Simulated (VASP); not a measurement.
# EuZn2P2: structure and properties in VASP, part 9 of 10

How well does PBEsol + U reproduce what experiment finds for EuZn2P2? The cell is relaxed first, and properties follow on it. The start is a computed cell from the Materials Project.

VASP 6.6.1, plane waves and PAW; the level of theory is named at each step.

Still holding for the runs below: The cell holds one magnetic atom, so no antiferromagnetic order fits into it. The k-mesh is coarse for a metal. DFT+U on an f shell has many metastable occupations, and no search among them was made.

So far. Step 6 (Density of states (PBEsol + U)): The finer mesh and the other smearing move the Fermi level by +0.04 eV from the 6×6×4 run, a small shift, which tests the Fermi level alone. Step 7 (Vibrations at Γ (PBEsol + U)): The three acoustic modes lie within 0.3 cm⁻¹ of zero, and all others are real. The relaxed cell has a = 4.031, c = 6.853 Å (conventional setting).

## (9) Band structure (PBEsol + U + SOC)

This step: PBEsol, DFT+U (Eu f 5 eV), spin-orbit coupling, spin-polarised from a ferromagnetic start; plane waves and PAW (Eu, Zn, P) (VASP 6.6.1).

The mesh alone shows little of the dispersion and can miss band extrema, so KPOINTS_OPT adds a path through the symmetry points after the self-consistent cycle. Spin-orbit coupling needs spinors and the noncollinear program, where each band holds one electron.

INCAR

```
SYSTEM = EuZn2P2
PREC = Accurate
ENCUT = 450
EDIFF = 1E-06
NELM = 150
ISMEAR = 0
SIGMA = 0.05
LREAL = .FALSE.
ALGO = Normal
GGA = PS
LNONCOLLINEAR = .TRUE.
MAGMOM = 0 0 6.703 0 0 -0.004 0 0 -0.004 0 0 -0.028 0 0 -0.028
NBANDS = 62
GGA_COMPAT = .FALSE.
LASPH = .TRUE.
LSORBIT = .TRUE.
LORBMOM = .TRUE.
ISYM = -1
LDAU = .TRUE.
LDAUTYPE = 2
LDAUL = 3 -1 -1
LDAUU = 5 0 0
LDAUJ = 0 0 0
LDAUPRINT = 1
LMAXMIX = 6
AMIX = 0.2
BMIX = 1E-04
AMIX_MAG = 0.8
BMIX_MAG = 1E-04
LORBIT = 11
LWAVE = .FALSE.
LCHARG = .FALSE.
KPAR = 4
```

POSCAR

```
EuZn2P2
1.0
    4.0311289793      0.0000000000      0.0000000000
   -2.0155644897      3.4910601020      0.0000000000
    0.0000000000      0.0000000000      6.8528054717
Eu Zn P
1 2 2
Direct
    0.0000000000      0.0000000000      0.0000000000
    0.6666666700      0.3333333300      0.3670823366
    0.3333333300      0.6666666700      0.6329176634
    0.6666666700      0.3333333300      0.7313553641
    0.3333333300      0.6666666700      0.2686446359
```

KPOINTS

```
Automatic mesh
0
Gamma
5 5 3
0 0 0
```

KPOINTS_OPT

```
Line mode
16
Line-mode
Reciprocal
  0.00000000   0.00000000   0.00000000 GAMMA
  0.50000000   0.00000000   0.00000000 M

  0.50000000   0.00000000   0.00000000 M
  0.33333333   0.33333333   0.00000000 K

  0.33333333   0.33333333   0.00000000 K
  0.00000000   0.00000000   0.00000000 GAMMA

  0.00000000   0.00000000   0.00000000 GAMMA
  0.00000000   0.00000000   0.50000000 A

  0.00000000   0.00000000   0.50000000 A
  0.50000000   0.00000000   0.50000000 L

  0.50000000   0.00000000   0.50000000 L
  0.33333333   0.33333333   0.50000000 H

  0.33333333   0.33333333   0.50000000 H
  0.00000000   0.00000000   0.50000000 A

  0.50000000   0.00000000   0.50000000 L
  0.50000000   0.00000000   0.00000000 M

  0.33333333   0.33333333   0.00000000 K
  0.33333333   0.33333333   0.50000000 H
```

PAW data sets: Eu, Zn and P (PBE family, release 64).

Command:

```sh
$ mpirun -np 4 vasp_ncl
```

Output:

```text
[... set-up lines as in an earlier step ...]
 entering main loop
       N       E                     dE             d eps       ncg     rms          rms(c)
DAV:   1     0.404745946620E+03    0.40475E+03   -0.18705E+04 13648   0.533E+03
DAV:   2     0.889611396838E+02   -0.31578E+03   -0.29097E+03 12242   0.653E+02
DAV:   3    -0.110729281682E+02   -0.10003E+03   -0.96012E+02 12536   0.266E+02
DAV:   4    -0.237351119004E+02   -0.12662E+02   -0.12504E+02 15474   0.987E+01
DAV:   5    -0.256783588973E+02   -0.19432E+01   -0.19372E+01 18352   0.339E+01    0.714E+01
DAV:   6    -0.297334378548E+02   -0.40551E+01   -0.84117E+00 16744   0.549E+01    0.389E+01
DAV:   7    -0.299524277799E+02   -0.21899E+00   -0.37880E+00 18216   0.368E+01    0.258E+01
DAV:   8    -0.299080444210E+02    0.44383E-01   -0.69025E-01 16684   0.100E+01    0.168E+01
DAV:   9    -0.299011664501E+02    0.68780E-02   -0.23343E-01 18032   0.925E+00    0.875E+00
DAV:  10    -0.299100617538E+02   -0.88953E-02   -0.11166E-01 16888   0.409E+00    0.280E+00
DAV:  11    -0.299000631662E+02    0.99986E-02   -0.47120E-02 15728   0.405E+00    0.272E+00
DAV:  12    -0.299002961666E+02   -0.23300E-03   -0.19485E-02 16138   0.115E+00    0.190E+00
DAV:  13    -0.299004656384E+02   -0.16947E-03   -0.66295E-03 15696   0.657E-01    0.155E+00
DAV:  14    -0.299005147261E+02   -0.49088E-04   -0.32358E-03 16512   0.621E-01    0.828E-01
DAV:  15    -0.299006317114E+02   -0.11699E-03   -0.16468E-03 14726   0.319E-01    0.441E-01
DAV:  16    -0.299006645240E+02   -0.32813E-04   -0.69006E-04 14294   0.257E-01    0.167E-01
DAV:  17    -0.299006825094E+02   -0.17985E-04   -0.41219E-04 14250   0.181E-01    0.114E-01
DAV:  18    -0.299006795961E+02    0.29133E-05   -0.43481E-04 13694   0.161E-01    0.769E-02
DAV:  19    -0.299006843949E+02   -0.47988E-05   -0.30779E-04 11756   0.127E-01    0.471E-02
DAV:  20    -0.299006787180E+02    0.56769E-05   -0.16466E-04 14024   0.122E-01    0.339E-02
DAV:  21    -0.299006788367E+02   -0.11872E-06   -0.88941E-05 12994   0.690E-02    0.263E-02
DAV:  22    -0.299006798814E+02   -0.10447E-05   -0.62033E-05 14408   0.625E-02    0.224E-02
DAV:  23    -0.299006807817E+02   -0.90031E-06   -0.35195E-05 12852   0.420E-02    0.155E-02
DAV:  24    -0.299006819958E+02   -0.12141E-05   -0.27946E-05 13166   0.407E-02    0.126E-02
DAV:  25    -0.299006824076E+02   -0.41179E-06   -0.30283E-05 11652   0.368E-02    0.996E-03
DAV:  26    -0.299006817096E+02    0.69800E-06   -0.15836E-05 11416   0.304E-02    0.662E-03
DAV:  27    -0.299006819255E+02   -0.21592E-06   -0.70012E-06 11080   0.231E-02
   1 F= -.29900682E+02 E0= -.29900194E+02  d E =-.975173E-03  mag=     0.0078    -0.0007     6.9615
 Start KPOINTS_OPT (optional k-point list driver)
k-point batch [1-75\144]
       N       E                     dE             ncg
DAV:   1     0.195368686661E+05   -0.33797E+05    13910
DAV:   2    -0.758498425657E+04   -0.27122E+05    14044
DAV:   3    -0.140311963281E+05   -0.64462E+04    15666
DAV:   4    -0.147173792112E+05   -0.68618E+03    18192
DAV:   5    -0.148424259910E+05   -0.12505E+03    18294
DAV:   6    -0.148675838653E+05   -0.25158E+02    12758
DAV:   7    -0.148805453704E+05   -0.12962E+02    17000
DAV:   8    -0.148819778757E+05   -0.14325E+01    12500
DAV:   9    -0.148823692896E+05   -0.39141E+00    16874
DAV:  10    -0.148824377222E+05   -0.68433E-01    12452
DAV:  11    -0.148824719169E+05   -0.34195E-01    16826
DAV:  12    -0.148824800936E+05   -0.81768E-02    12848
DAV:  13    -0.148824841510E+05   -0.40574E-02    16946
DAV:  14    -0.148824852616E+05   -0.11105E-02    12934
DAV:  15    -0.148824858783E+05   -0.61674E-03    14388
DAV:  16    -0.148824860601E+05   -0.18175E-03    10604
DAV:  17    -0.148824861595E+05   -0.99402E-04     9468
DAV:  18    -0.148824861933E+05   -0.33793E-04     7968
DAV:  19    -0.148824862128E+05   -0.19573E-04     8158
DAV:  20    -0.148824862195E+05   -0.66341E-05     7128
DAV:  21    -0.148824862219E+05   -0.24743E-05     6674
DAV:  22    -0.148824862233E+05   -0.13247E-05     6328
DAV:  23    -0.148824862242E+05   -0.94336E-06     6156
k-point batch [76-144\144]
       N       E                     dE             ncg
DAV:   1     0.212747919941E+05   -0.76701E+05    12904
DAV:   2    -0.335958819235E+04   -0.24634E+05    12916
DAV:   3    -0.901244188085E+04   -0.56529E+04    14056
DAV:   4    -0.960040885773E+04   -0.58797E+03    16880
DAV:   5    -0.971027338021E+04   -0.10986E+03    16972
DAV:   6    -0.973345551907E+04   -0.23182E+02    11892
DAV:   7    -0.974469694580E+04   -0.11241E+02    15572
DAV:   8    -0.974606565002E+04   -0.13687E+01    11430
DAV:   9    -0.974643164694E+04   -0.36600E+00    15430
DAV:  10    -0.974649631677E+04   -0.64670E-01    11390
DAV:  11    -0.974652746929E+04   -0.31153E-01    15494
DAV:  12    -0.974653504423E+04   -0.75749E-02    11620
DAV:  13    -0.974653860783E+04   -0.35636E-02    15604
DAV:  14    -0.974653963957E+04   -0.10317E-02    11810
DAV:  15    -0.974654022936E+04   -0.58979E-03    13394
DAV:  16    -0.974654040415E+04   -0.17479E-03     9612
DAV:  17    -0.974654049399E+04   -0.89835E-04     8688
DAV:  18    -0.974654052519E+04   -0.31201E-04     6968
DAV:  19    -0.974654054416E+04   -0.18974E-04     7518
DAV:  20    -0.974654055050E+04   -0.63371E-05     6464
DAV:  21    -0.974654055308E+04   -0.25821E-05     6432
DAV:  22    -0.974654055443E+04   -0.13435E-05     5868
DAV:  23    -0.974654055535E+04   -0.92367E-06     5942
```

Elapsed: 9.2 min, on 4 MPI ranks of Intel Xeon 6975P-C (Granite Rapids), shared host; peak memory 4 GiB; 36 min of CPU time.

From OUTCAR (step 9):

```text
   k-points           NKPTS =     75   k-points in BZ     NKDIM =     75   number of bands    NBANDS=     62

   NELECT =      51.0000    total number of electrons

atom =   1  type =  1  l = 3

 onsite density matrix

spin component  1

  0.9617 -0.0000  0.0000 -0.0005 -0.0000  0.0000  0.0000      0.0000  0.0000  0.0000 -0.0000  0.0000  0.0000  0.0044
 -0.0000  0.9635 -0.0000  0.0000  0.0057 -0.0000 -0.0000     -0.0000 -0.0000 -0.0009 -0.0000  0.0000  0.0045  0.0000
  0.0000 -0.0000  0.9611  0.0000 -0.0000  0.0057 -0.0000     -0.0000  0.0009  0.0000  0.0000  0.0014  0.0000 -0.0000
 -0.0005  0.0000  0.0000  0.9681 -0.0000 -0.0000 -0.0000      0.0000  0.0000 -0.0000  0.0000 -0.0000 -0.0000 -0.0002
 -0.0000  0.0057 -0.0000 -0.0000  0.9611 -0.0000 -0.0000     -0.0000 -0.0000 -0.0014  0.0000 -0.0000 -0.0009  0.0000
  0.0000 -0.0000  0.0057 -0.0000 -0.0000  0.9635 -0.0000     -0.0000 -0.0045 -0.0000  0.0000  0.0009 -0.0000 -0.0000
  0.0000 -0.0000 -0.0000 -0.0000 -0.0000 -0.0000  0.9701     -0.0044 -0.0000  0.0000  0.0002 -0.0000  0.0000 -0.0000

spin component  2

  0.0005  0.0246 -0.0000 -0.0000  0.0002  0.0000  0.0000      0.0000 -0.0000 -0.0002  0.0000  0.0000 -0.0246 -0.0001
 -0.0199  0.0005  0.0301 -0.0001  0.0000  0.0003 -0.0000     -0.0000 -0.0002 -0.0000  0.0000 -0.0301 -0.0000 -0.0201
 -0.0000 -0.0268  0.0005  0.0000 -0.0003  0.0000  0.0000     -0.0000  0.0000 -0.0003 -0.0453 -0.0000 -0.0268 -0.0000
 -0.0000 -0.0004 -0.0000  0.0005 -0.0428 -0.0000 -0.0000     -0.0000  0.0000  0.0428  0.0000  0.0000  0.0004 -0.0000
  0.0000  0.0000 -0.0003  0.0453  0.0005 -0.0268 -0.0000      0.0000  0.0268  0.0000  0.0000  0.0003 -0.0000  0.0000
  0.0000  0.0003  0.0000 -0.0000  0.0301  0.0005 -0.0201      0.0199  0.0000  0.0301  0.0001  0.0000  0.0003 -0.0000
 -0.0000  0.0000  0.0003 -0.0000 -0.0000  0.0244  0.0006      0.0001  0.0244 -0.0000  0.0000  0.0003 -0.0000  0.0000

spin component  3

  0.0005 -0.0199 -0.0000 -0.0000  0.0000  0.0000 -0.0000     -0.0000  0.0000  0.0000  0.0000 -0.0000 -0.0199 -0.0001
  0.0246  0.0005 -0.0268 -0.0004  0.0000  0.0003  0.0000      0.0000  0.0002 -0.0000 -0.0000 -0.0268 -0.0000 -0.0244
 -0.0000  0.0301  0.0005 -0.0000 -0.0003  0.0000  0.0003      0.0002  0.0000  0.0003 -0.0428 -0.0000 -0.0301  0.0000
 -0.0000 -0.0001  0.0000  0.0005  0.0453 -0.0000 -0.0000     -0.0000 -0.0000  0.0453 -0.0000 -0.0000 -0.0001 -0.0000
  0.0002  0.0000 -0.0003 -0.0428  0.0005  0.0301 -0.0000     -0.0000  0.0301  0.0000 -0.0000 -0.0003 -0.0000 -0.0003
  0.0000  0.0003  0.0000 -0.0000 -0.0268  0.0005  0.0244      0.0246  0.0000  0.0268 -0.0004  0.0000 -0.0003  0.0000
  0.0000 -0.0000  0.0000 -0.0000 -0.0000 -0.0201  0.0006      0.0001  0.0201  0.0000  0.0000 -0.0000  0.0000 -0.0000

spin component  4

  0.0028  0.0000 -0.0000  0.0013  0.0000 -0.0000  0.0000     -0.0000 -0.0000 -0.0000 -0.0000 -0.0000 -0.0000 -0.0013
  0.0000  0.0059  0.0000 -0.0000 -0.0006  0.0000  0.0000      0.0000  0.0000  0.0000 -0.0000 -0.0000 -0.0011 -0.0000
 -0.0000  0.0000  0.0051 -0.0000 -0.0000 -0.0006  0.0000      0.0000 -0.0000 -0.0000 -0.0000 -0.0006 -0.0000  0.0000
  0.0013 -0.0000 -0.0000  0.0052  0.0000 -0.0000  0.0000      0.0000  0.0000  0.0000 -0.0000  0.0000  0.0000  0.0000
  0.0000 -0.0006 -0.0000  0.0000  0.0051  0.0000 -0.0000      0.0000  0.0000  0.0006 -0.0000 -0.0000  0.0000 -0.0000
 -0.0000  0.0000 -0.0006 -0.0000  0.0000  0.0059  0.0000      0.0000  0.0011  0.0000 -0.0000 -0.0000  0.0000  0.0000
  0.0000  0.0000  0.0000  0.0000 -0.0000  0.0000  0.0021      0.0013  0.0000 -0.0000 -0.0000  0.0000 -0.0000  0.0000

 occupancies and eigenvectors

  o =  0.0002  v =  0.0004  0.0174 -0.0029 -0.0004  0.0323 -0.0016 -0.0000 -0.6796 -0.0000  0.0000  0.7261 -0.0000 -0.0000 -0.0004      0.0000 -0.0016 -0.0323 -0.0000 -0.0029 -0.0174 -0.0000  0.0619 -0.0000  0.0000 -0.0661  0.0000  0.0000 -0.0048
[...]
50       4.4986      0.89492
     51       4.5899      0.09196
     52       4.9329      0.00000
     53       5.2026      0.00000
     54       5.3350      0.00000
     55       5.7418      0.00000
    ...

 k-point     2 :       0.2000   -0.0000    0.0000
  band No.  band energies     occupation
    ...
     47       3.4881      1.00000
     48       3.6223      1.00000
     49       3.7305      1.00000
     50       3.9189      1.00000
     51       4.0212      1.00000
     52       5.3105      0.00000
     53       5.5879      0.00000
     54       6.1651      0.00000
     55       6.3966      0.00000
     56       7.1435      0.00000
    ...

  Total        0.0082682      0.0081773     -0.0551182     -0.0001035     -0.0000250      0.0000563
  in kB        0.1373630      0.1358531     -0.9156996     -0.0017189     -0.0004160      0.0009352
  external PRESSURE =      -0.2141612 kB  Pullay stress =       0.0000000 kB

 POSITION                                       TOTAL-FORCE (eV/Angst)
 -----------------------------------------------------------------------------------
      0.00000      0.00000      0.00000         0.000003     -0.000013      0.000008
      2.01556      1.16369      2.51554         0.000004      0.000001      0.010309
     -0.00000      2.32737      4.33726        -0.000008      0.000008     -0.010310
      2.01556      1.16369      5.01184         0.000002      0.000000      0.011040
     -0.00000      2.32737      1.84097        -0.000001      0.000004     -0.011046
 -----------------------------------------------------------------------------------
    total drift:                                0.000008     -0.000025      0.000011

  FREE ENERGIE OF THE ION-ELECTRON SYSTEM (eV)
  ---------------------------------------------------
  free  energy   TOTEN  =       -29.9006819255 eV

  energy  without entropy=      -29.8997067523  energy(sigma->0) =      -29.90019434

 orbital moment (x)

 # of ion     p       d       f       tot
 ------------------------------------------------
  1        -0.000  -0.000  -0.000  -0.000
  2         0.000  -0.000   0.000  -0.000
  3         0.000  -0.000   0.000  -0.000
  4         0.000   0.000   0.000   0.000
  5         0.000   0.000   0.000   0.000
 ------------------------------------------------
           -0.000  -0.000  -0.000  -0.000

 orbital moment (y)

 # of ion     p       d       f       tot
 ------------------------------------------------
  1         0.000   0.000   0.000   0.000
  2         0.000   0.000   0.000   0.000
  3        -0.000  -0.000   0.000  -0.000
  4         0.000   0.000   0.000   0.000
  5         0.000   0.000   0.000   0.000
 ------------------------------------------------
            0.000   0.000   0.000   0.000

 orbital moment (z)

 # of ion     p       d       f       tot
 ------------------------------------------------
  1        -0.012  -0.003  -0.034  -0.049
  2         0.000  -0.000   0.000  -0.000
  3         0.000  -0.000   0.000  -0.000
  4         0.002   0.000   0.000   0.002
  5         0.002   0.000   0.000   0.002
 ------------------------------------------------
           -0.009  -0.004  -0.034  -0.047

 Spin-Orbit-Coupling matrix elements
 Ion:    1  E_soc:     -1.1177128
 Ion:    2  E_soc:     -0.0088312
 Ion:    3  E_soc:     -0.0088311
 Ion:    4  E_soc:     -0.0009978
 Ion:    5  E_soc:     -0.0009979

 magnetization (x)
# of ion       s       p       d       f       tot
--------------------------------------------------
    1       -0.000  -0.000   0.000   0.008   0.007
    2       -0.000  -0.000  -0.000   0.000  -0.000
    3       -0.000  -0.000  -0.000   0.000  -0.000
    4       -0.000  -0.000   0.000   0.000  -0.000
    5       -0.000  -0.000   0.000   0.000  -0.000
--------------------------------------------------
tot         -0.000  -0.000   0.000   0.008   0.007

 magnetization (y)
# of ion       s       p       d       f       tot
--------------------------------------------------
    1        0.000   0.000  -0.000  -0.001  -0.001
    2        0.000  -0.000   0.000   0.000  -0.000
    3        0.000   0.000  -0.000   0.000  -0.000
    4       -0.000   0.000   0.000   0.000   0.000
    5        0.000  -0.000   0.000   0.000  -0.000
--------------------------------------------------
tot          0.000   0.000  -0.000  -0.001  -0.001

 magnetization (z)
# of ion       s       p       d       f       tot
--------------------------------------------------
    1       -0.011  -0.094   0.065   6.709   6.669
    2       -0.001  -0.002  -0.000   0.000  -0.004
    3       -0.001  -0.002  -0.000   0.000  -0.004
    4       -0.005  -0.022   0.000   0.000  -0.027
    5       -0.005  -0.022   0.000   0.000  -0.027
--------------------------------------------------
tot         -0.024  -0.141   0.064   6.709   6.608

[... 4 parts as in an earlier step ...]

[... 8 further parts left out ...]
[key lines of the parts left out:]
E-fermi :   4.5429
```

This step gave:

- SCF cycles: 27
- bands: 62
- irreducible k-points: 75
- free energy (TOTEN): -29.90 eV
- energy at zero smearing: -29.90 eV
- Fermi energy: 4.543 eV
- pressure: -0.02142 GPa
- moment of the cell, from the last line of the log: 0.007815, -7.04e-4, 6.962 μB

Spin moment in the PAW sphere by atom:

```csv
atom,x (μB),y (μB),z (μB),size
Eu1,0.01,0.00,6.67,6.67
Zn2,0.00,0.00,0.00,0.00
Zn3,0.00,0.00,0.00,0.00
P4,0.00,0.00,-0.03,0.03
P5,0.00,0.00,-0.03,0.03
```

Orbital moment by atom:

```
atom  x (μB)  y (μB)   z (μB)    size
 Eu1  0.0000  0.0000  -0.0490  0.0490
 Zn2  0.0000  0.0000   0.0000  0.0000
 Zn3  0.0000  0.0000   0.0000  0.0000
  P4  0.0000  0.0000   0.0020  0.0020
  P5  0.0000  0.0000   0.0020  0.0020
```

On-site spin-orbit energy by atom:

| atom | on-site spin-orbit energy (eV) |
| --- | --- |
| Eu1 | -1.12 |
| Zn2 | -0.01 |
| Zn3 | -0.01 |
| P4 | 0.00 |
| P5 | 0.00 |

The electronic bands at the labelled points (eV, zero at the Fermi level; # counts the bands kept):

```
          point    #36    #37    #38    #39    #40   #41   #42   #43
              Γ  -0.52  -0.11  -0.04   0.05   0.39  0.66  0.79  1.20
0.47 of the way  -0.96  -0.84  -0.69  -0.57   0.63  0.90  1.79  2.06
              M  -1.05  -0.87  -0.79  -0.68  -0.08  0.17  2.29  2.59
0.47 of the way  -1.05  -0.93  -0.80  -0.70   1.22  1.40  2.45  2.74
              K  -1.05  -0.95  -0.80  -0.71   2.68  2.71  2.75  2.81
0.47 of the way  -1.02  -0.91  -0.77  -0.61   1.31  1.66  1.95  2.10
              Γ  -0.52  -0.11  -0.04   0.05   0.39  0.66  0.79  1.20
0.53 of the way  -0.87  -0.69  -0.41  -0.26   0.34  0.37  1.65  1.69
              A  -0.98  -0.73  -0.68  -0.46   0.25  0.36  1.72  1.82
0.53 of the way  -0.98  -0.86  -0.77  -0.58   0.74  0.99  1.71  1.85
              L  -0.93  -0.77  -0.69  -0.50  -0.05  0.38  1.23  1.32
0.47 of the way  -1.02  -0.90  -0.75  -0.66   0.60  0.95  2.08  2.22
              H  -1.05  -0.93  -0.78  -0.70   1.49  1.54  1.82  1.90
0.47 of the way  -1.01  -0.88  -0.78  -0.68   1.33  1.44  1.58  1.70
              A  -0.98  -0.73  -0.68  -0.46   0.25  0.36  1.72  1.82
      jump to L  -0.93  -0.77  -0.69  -0.50  -0.05  0.38  1.23  1.32
0.47 of the way  -1.04  -0.83  -0.78  -0.62   0.04  0.32  1.94  1.98
              M  -1.05  -0.87  -0.79  -0.68  -0.08  0.17  2.29  2.59
      jump to K  -1.05  -0.95  -0.80  -0.71   2.68  2.71  2.75  2.81
0.47 of the way  -1.05  -0.94  -0.79  -0.71   1.98  2.00  2.29  2.32
              H  -1.05  -0.93  -0.78  -0.70   1.49  1.54  1.82  1.90
```

Of the projections kept (Eu, Zn, P), the largest for each band there; the rest of the weight can lie on other orbitals:

```csv
point,#36,#37,#38,#39,#40,#41,#42,#43
Γ,P 0.71,P 0.43,Eu 0.43,Eu 0.54,Zn 0.76,Zn 0.51,Eu 0.55,P 0.43
M,Eu 1.00,Eu 0.99,Eu 0.99,Eu 0.99,Zn 0.48,Zn 0.56,Zn 0.45,Zn 0.49
K,Eu 1.00,Eu 1.00,Eu 0.99,Eu 1.00,Eu 0.46,Eu 0.45,Eu 0.42,Zn 0.45
Γ,P 0.71,P 0.43,Eu 0.43,Eu 0.54,Zn 0.76,Zn 0.51,Eu 0.55,P 0.43
A,Eu 0.96,Eu 0.99,Eu 0.75,Eu 0.82,Zn 0.64,Zn 0.69,Zn 0.61,Zn 0.52
L,Eu 0.96,Eu 0.98,Eu 0.83,Eu 0.88,Eu 0.67,Eu 0.60,Zn 0.77,Zn 0.67
```

There is no gap at this level; the bands overlap by 0.12 eV.

[end of part 9 of 10]

[Lines on the potential files, build, host, timing and source positions are cut from VASP's logs without a mark.]

[Logs are printed without paths, hosts, clocks, repeated set-up lines and the standing remarks that a program may print on its own settings, such as how far it seeks lower states.]

[Hosts, paths, dates, database ids (printed as entryN), source tags and the programs' standing remarks are cut or masked in the printed files.]

[A measured line is paired with the nearest computed mode of its activity, which favours agreement.]

[In band tables of VASP the shares of atoms and orbitals are scaled to a sum of 1 inside the atoms' spheres.]
